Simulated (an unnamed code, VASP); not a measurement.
**Cross-check of AlCo between VASP and the unnamed code**

One calculation is typed for both programs; each brings its own data sets. How far apart do they land? The cell is taken from a series of runs on this material, whose earlier steps may have relaxed, scaled, displaced or heated it; both programs get it as it stands.

Program: the unnamed code. Level of theory: plane waves, with VASP 6.6.1 beside it; LDA. Results are calculated unless marked as measured.

### Step 1. The starting structure

Symmetry: Cmmm, No. 65, orthorhombic system. Conventional cell: a = 3.942 Å, b = 4.069 Å, c = 2.765 Å, α = 90.00°, β = 90.00°, γ = 90.00°. Al has 8 Co at 2.41 to 2.46 Å nearest. Nearest to Co lie 8 Al at 2.41 to 2.46 Å. Farther neighbours are not listed.

As a file:

```xyz
2
Lattice="2.8323 0.0448 0.0000 0.0448 2.8323 0.0000 0.0000 0.0000 2.7653" Properties=species:S:1:pos:R:3 pbc="T T T"
Al    0.0000    0.0000    0.0000
Co    1.4386    1.4386    1.3827
```

### Step 2. VASP: zone-centre phonons, LDA

Second derivatives magnify differences that forces hide, and they need a tight electronic threshold.

Lines of VASP's logs that name or quote its potential files are left out.

File INCAR:

```
SYSTEM = AlCo
PREC = Accurate
ENCUT = 600
EDIFF = 1E-08
NELM = 120
ISMEAR = 1
SIGMA = 0.2
LREAL = .FALSE.
ALGO = Normal
GGA = PW92
NBANDS = 12
LASPH = .TRUE.
LORBIT = 11
LWAVE = .FALSE.
LCHARG = .FALSE.
ISIF = 2
IBRION = 8
GGA_COMPAT = .FALSE.
KPAR = 2
```

File POSCAR:

```
AlCo
1.0
    2.8322976900      0.0448365477      0.0000000000
    0.0448365477      2.8322976900      0.0000000000
    0.0000000000      0.0000000000      2.7653289447
Al Co
1 1
Direct
    0.0000000000      0.0000000000      0.0000000000
    0.5000000000      0.5000000000      0.5000000000
```

File KPOINTS:

```
Automatic mesh
0
Gamma
16 16 16
0 0 0
```

The projector-augmented-wave data sets are Al and Co (LDA family, release 64).

The run is started by

```console
$ mpirun -np 2 vasp_std
```

Numbers of over 12 decimals in the logs are rounded to 6 here.

The program printed:

```text
[banner, memory and clock lines left out]
running    2 mpi-ranks, on    1 nodes
 distrk:  each k-point on    1 cores,    2 groups
 distr:  one band on    1 cores,    1 groups

 POSCAR found type information on POSCAR AlCo
 POSCAR found :  2 types and       2 ions
|                                                                             |
|               ----> ADVICE to this user running VASP <----                  |
|                                                                             |
|     You enforced a specific xc type in the INCAR file but a different       |
|     [... a line on the potential file left out ...]
|     I HOPE YOU KNOW WHAT YOU ARE DOING!                                     |
|                                                                             |

 LDA part: xc-table for (Slater(with rela. corr.)+PW92), standard interpolation
 POSCAR, INCAR and KPOINTS ok, starting setup
 FFT: planning ... GRIDC
 FFT: planning ... GRID_SOFT
 FFT: planning ... GRID
 WAVECAR not read
 entering main loop
       N       E                     dE             d eps       ncg     rms          rms(c)
DAV:   1     0.385171080616E+02    0.38517E+02   -0.59175E+03 16016   0.121E+03
DAV:   2    -0.135539714769E+02   -0.52071E+02   -0.47912E+02 16184   0.192E+02
DAV:   3    -0.152903280768E+02   -0.17364E+01   -0.17184E+01 18960   0.414E+01
DAV:   4    -0.153157127913E+02   -0.25385E-01   -0.25376E-01 17700   0.448E+00
DAV:   5    -0.153164887739E+02   -0.77598E-03   -0.77596E-03 19272   0.864E-01    0.126E+01
DAV:   6    -0.176595365662E+02   -0.23430E+01   -0.56429E+01 17596   0.105E+02    0.166E+01
DAV:   7    -0.137358469390E+02    0.39237E+01   -0.26703E+01 17728   0.674E+01    0.197E+00
DAV:   8    -0.136959502019E+02    0.39897E-01   -0.18924E-01 17164   0.355E+00    0.112E+00
DAV:   9    -0.136819047804E+02    0.14045E-01   -0.19912E-02 21788   0.179E+00    0.301E-01
DAV:  10    -0.136813822811E+02    0.52250E-03   -0.42437E-04 18036   0.170E-01    0.134E-01
DAV:  11    -0.136813684480E+02    0.13833E-04   -0.13405E-05 19424   0.318E-02    0.873E-03
DAV:  12    -0.136813673070E+02    0.11410E-05   -0.99934E-07 19264   0.710E-03    0.597E-03
DAV:  13    -0.136813672546E+02    0.52364E-07   -0.15001E-07 18664   0.304E-03    0.146E-03
DAV:  14    -0.136813672540E+02    0.63744E-09   -0.55353E-09 10620   0.960E-04
   1 F= -.13681367E+02 E0= -.13681554E+02  d E =0.559585E-03
 Linear response reoptimize wavefunctions to high precision
DAV:   1    -0.136813672538E+02    0.15871E-09   -0.11933E-09 12156   0.297E-04
DAV:   2    -0.136813672538E+02   -0.12506E-10   -0.13676E-10  8996   0.145E-04
 Linear response DOF=           4
 Linear response progress:
  Degree of freedom:   1/  4
       N       E                     dE             d eps       ncg     rms          rms(c)
RMM:   1    -0.619386072306E-02   -0.61939E-02    0.18726E-03 62446   0.658E-01
RMM:   2    -0.585477369427E-02    0.33909E-03   -0.42585E-05 40826   0.241E-01    0.631E-02
RMM:   3    -0.583178251724E-02    0.22991E-04   -0.13451E-04 45545   0.909E-02    0.303E-02
RMM:   4    -0.590390103689E-02   -0.72119E-04   -0.49058E-05 45294   0.524E-02    0.603E-03
RMM:   5    -0.590899072810E-02   -0.50897E-05   -0.35951E-06 46950   0.131E-02    0.214E-03
RMM:   6    -0.590955991375E-02   -0.56919E-06   -0.15558E-07 47429   0.307E-03    0.814E-04
RMM:   7    -0.590959151382E-02   -0.31600E-07   -0.22832E-08 44392   0.142E-03    0.614E-04
RMM:   8    -0.590966314341E-02   -0.71630E-07   -0.33396E-09 50251   0.486E-04    0.278E-04
RMM:   9    -0.590980557168E-02   -0.14243E-06   -0.46418E-10 50931   0.132E-04    0.519E-05
RMM:  10    -0.590979839080E-02    0.71809E-08   -0.80241E-11 50320   0.455E-05    0.182E-05
 first order change of Fermi-energy   0.88615E-04
 force on displaced ion       1 direction 1 :  -7.734   1.108   0.000
 Linear response progress:
  Degree of freedom:   2/  4
       N       E                     dE             d eps       ncg     rms          rms(c)
RMM:   1    -0.572070477499E-02   -0.57207E-02    0.48716E-04 34762   0.615E-01
RMM:   2    -0.543307929815E-02    0.28763E-03   -0.78806E-05 23202   0.216E-01    0.584E-02
RMM:   3    -0.541884623086E-02    0.14233E-04   -0.10168E-04 25477   0.796E-02    0.291E-02
RMM:   4    -0.548745473656E-02   -0.68609E-04   -0.43020E-05 25434   0.485E-02    0.561E-03
RMM:   5    -0.549145992987E-02   -0.40052E-05   -0.30674E-06 26247   0.120E-02    0.214E-03
RMM:   6    -0.549240481596E-02   -0.94489E-06   -0.13763E-07 26483   0.276E-03    0.702E-04
RMM:   7    -0.549246791270E-02   -0.63097E-07   -0.89586E-09 24824   0.125E-03    0.530E-04
RMM:   8    -0.549259793380E-02   -0.13002E-06   -0.20303E-09 27919   0.420E-04    0.267E-04
RMM:   9    -0.549274938306E-02   -0.15145E-06   -0.12405E-10 28078   0.129E-04    0.805E-06
RMM:  10    -0.549273341425E-02    0.15969E-07   -0.12925E-10 27961   0.402E-05    0.180E-05
RMM:  11    -0.549273749608E-02   -0.40818E-08   -0.40733E-11 28222   0.165E-05    0.817E-07
 first order change of Fermi-energy   0.11299E-03
 force on displaced ion       1 direction 3 :   0.000   0.000  -7.734
 Linear response progress:
  Degree of freedom:   3/  4
       N       E                     dE             d eps       ncg     rms          rms(c)
RMM:   1    -0.169859389776E+00   -0.16986E+00   -0.10593E-01 41869   0.262E+00
RMM:   2    -0.169504554951E+00    0.35483E-03   -0.28251E-03 42147   0.562E-01    0.161E-01
RMM:   3    -0.169468815444E+00    0.35740E-04   -0.20472E-04 44426   0.117E-01    0.961E-02
RMM:   4    -0.169829695808E+00   -0.36088E-03   -0.17665E-04 47493   0.985E-02    0.726E-03
RMM:   5    -0.169808195946E+00    0.21500E-04   -0.54482E-06 48966   0.225E-02    0.441E-03
RMM:   6    -0.169795952817E+00    0.12243E-04   -0.35322E-07 44109   0.706E-03    0.317E-03
RMM:   7    -0.169782355430E+00    0.13597E-04   -0.10542E-07 42051   0.462E-03    0.379E-04
RMM:   8    -0.169778656880E+00    0.36985E-05   -0.24547E-08 51308   0.118E-03    0.109E-04
RMM:   9    -0.169778117432E+00    0.53945E-06   -0.31555E-09 50732   0.348E-04    0.303E-05
RMM:  10    -0.169778295406E+00   -0.17797E-06   -0.13190E-09 53303   0.103E-04    0.174E-05
RMM:  11    -0.169778241939E+00    0.53467E-07   -0.12924E-09 51714   0.519E-05    0.221E-06
RMM:  12    -0.169778243826E+00   -0.18869E-08   -0.12709E-09 53030   0.314E-05    0.865E-07
 first order change of Fermi-energy  -0.61706E-03
 force on displaced ion       2 direction 1 :  -7.736   1.109   0.000
 Linear response progress:
  Degree of freedom:   4/  4
       N       E                     dE             d eps       ncg     rms          rms(c)
RMM:   1    -0.168979060705E+00   -0.16898E+00   -0.10438E-01 23590   0.262E+00
RMM:   2    -0.168852328893E+00    0.12673E-03   -0.28540E-03 23630   0.553E-01    0.163E-01
RMM:   3    -0.168769197262E+00    0.83132E-04   -0.19400E-04 24931   0.116E-01    0.977E-02
RMM:   4    -0.169097907162E+00   -0.32871E-03   -0.20839E-04 26459   0.108E-01    0.740E-03
RMM:   5    -0.169076582979E+00    0.21324E-04   -0.58888E-06 27062   0.257E-02    0.609E-03
RMM:   6    -0.169067270330E+00    0.93126E-05   -0.48537E-07 23945   0.861E-03    0.411E-03
RMM:   7    -0.169038858377E+00    0.28412E-04   -0.10732E-07 25549   0.374E-03    0.177E-04
RMM:   8    -0.169037968601E+00    0.88978E-06   -0.13670E-08 28572   0.814E-04    0.128E-04
RMM:   9    -0.169038805956E+00   -0.83736E-06   -0.37635E-09 28522   0.326E-04    0.337E-05
RMM:  10    -0.169038621398E+00    0.18456E-06   -0.74498E-10 28998   0.108E-04    0.127E-05
RMM:  11    -0.169038570655E+00    0.50743E-07   -0.20561E-09 29431   0.500E-05    0.306E-06
RMM:  12    -0.169038562219E+00    0.84356E-08   -0.19895E-09 29334   0.307E-05    0.147E-06
 first order change of Fermi-energy   0.25135E-02
 force on displaced ion       2 direction 3 :  -0.000   0.000  -7.741
 Linear response finished
```

Hardware: 2 MPI ranks of AMD EPYC 7R43 (Zen 3), shared host.

OUTCAR, selected parts (step 2):

```text
ion  position               nearest neighbor table
   1  0.000  0.000  0.000-   2 2.41   2 2.41   2 2.41   2 2.41   2 2.46   2 2.46   2 2.46   2 2.46

  LATTYP: Found a base centered orthorhombic cell.
 ALAT       =     3.9420653520
 B/A-ratio  =     1.0321701688
 C/A-ratio  =     0.7014924152

 Subroutine GETGRP returns: Found  8 space group operations
 (whereof  8 operations were pure point group operations)

The static configuration has the point symmetry D_2h.

 Found    657 irreducible k-points:

   k-points           NKPTS =    657   k-points in BZ     NKDIM =    657   number of bands    NBANDS=     12

   dimension x,y,z NGX =    24 NGY =   24 NGZ =   24
   dimension x,y,z NGXF=    48 NGYF=   48 NGZF=   48

   ENCUT  =  600.0 eV  44.10 Ry    6.64 a.u.   5.66  5.66  5.52*2*pi/ulx,y,z

   NELECT =      12.0000    total number of electrons

 k-points in reciprocal lattice and weights: Automatic mesh
   0.00000000  0.00000000  0.00000000       0.000
   0.06250000  0.00000000  0.00000000       0.001
   0.12500000  0.00000000  0.00000000       0.001
   0.18750000  0.00000000  0.00000000       0.001
   0.25000000  0.00000000  0.00000000       0.001
   0.31250000 -0.00000000  0.00000000       0.001
   0.37500000  0.00000000  0.00000000       0.001
   0.43750000  0.00000000  0.00000000       0.001
   0.50000000  0.00000000  0.00000000       0.000
[...]
-0.43750000  0.43750000  0.50000000       0.000
   0.50000000  0.50000000  0.50000000       0.000

 average (electrostatic) potential at core
       1 -66.9148       2 -77.1770

  Total       -0.6433115     -0.6433115      0.0202481     -0.6636978      0.0000000      0.0000000
  in kB      -46.4746514    -46.4746514      1.4627791    -47.9474192      0.0000000      0.0000000
  external PRESSURE =     -30.4955079 kB  Pullay stress =       0.0000000 kB

  energy-cutoff  :      600.00
  volume of cell :       22.18
      direct lattice vectors                 reciprocal lattice vectors
     2.832297690  0.044836548  0.000000000     0.353158734 -0.005590662  0.000000000
     0.044836548  2.832297690  0.000000000    -0.005590662  0.353158734  0.000000000
     0.000000000  0.000000000  2.765328945     0.000000000  0.000000000  0.361620632

 POSITION                                       TOTAL-FORCE (eV/Angst)
 -----------------------------------------------------------------------------------
      0.00000      0.00000      0.00000        -0.000000      0.000000      0.000000
      1.43857      1.43857      1.38266         0.000000     -0.000000      0.000000
 -----------------------------------------------------------------------------------
    total drift:                                0.000000     -0.000000     -0.000000

 Eigenvectors and eigenvalues of the dynamical matrix
 ----------------------------------------------------

   1 f  =   10.806370 THz    67.898425 2PiTHz  360.461702 cm-1    44.691535 meV
             X         Y         Z           dx          dy          dz
      0.000000  0.000000  0.000000     0.585622   -0.585622    0.000000
      1.438567  1.438567  1.382664    -0.396291    0.396291   -0.000000

   2 f  =   10.107349 THz    63.506345 2PiTHz  337.144862 cm-1    41.800617 meV
             X         Y         Z           dx          dy          dz
      0.000000  0.000000  0.000000    -0.000000    0.000000    0.828094
      1.438567  1.438567  1.382664     0.000000   -0.000000   -0.560589

   3 f  =    9.354276 THz    58.774650 2PiTHz  312.025063 cm-1    38.686160 meV
             X         Y         Z           dx          dy          dz
      0.000000  0.000000  0.000000     0.585622    0.585622   -0.000000
      1.438567  1.438567  1.382664    -0.396291   -0.396291    0.000000

   4 f/i=    0.000472 THz     0.002966 2PiTHz    0.015745 cm-1     0.001952 meV
             X         Y         Z           dx          dy          dz
      0.000000  0.000000  0.000000    -0.396291   -0.396291    0.000000
      1.438567  1.438567  1.382664    -0.585622   -0.585622    0.000000

   5 f/i=    0.000538 THz     0.003381 2PiTHz    0.017951 cm-1     0.002226 meV
             X         Y         Z           dx          dy          dz
      0.000000  0.000000  0.000000    -0.396291    0.396291   -0.000000
      1.438567  1.438567  1.382664    -0.585622    0.585623   -0.000000

   6 f/i=    0.002319 THz     0.014572 2PiTHz    0.077359 cm-1     0.009591 meV
             X         Y         Z           dx          dy          dz
      0.000000  0.000000  0.000000    -0.000000    0.000000    0.560589
      1.438567  1.438567  1.382664    -0.000000    0.000000    0.828094

 ELASTIC MODULI CONTR FROM IONIC RELAXATION (kBar)
 Direction    XX          YY          ZZ          XY          YZ          ZX
 --------------------------------------------------------------------------------
 XX           0.0000      0.0000      0.0000      0.0000      0.0000      0.0000
 YY           0.0000      0.0000      0.0000      0.0000      0.0000      0.0000
 ZZ           0.0000      0.0000      0.0000      0.0000      0.0000      0.0000
 XY           0.0000      0.0000      0.0000      0.0000      0.0000      0.0000
 YZ           0.0000      0.0000      0.0000      0.0000      0.0000      0.0000
 ZX           0.0000      0.0000      0.0000      0.0000      0.0000      0.0000
 --------------------------------------------------------------------------------
```

(Continued in part 2 of 2.)

[Lines on the potential files, build, host, timing and source positions are cut from VASP's logs without a mark.]

[Logs are printed without paths, hosts, clocks, repeated set-up lines and the standing remarks that a program may print on its own settings, such as how far it seeks lower states.]

[Hosts, paths, dates, database ids (printed as entryN), source tags and the programs' standing remarks are cut or masked in the printed files.]

[VASP runs that did not converge can be left out without a line of their own.]
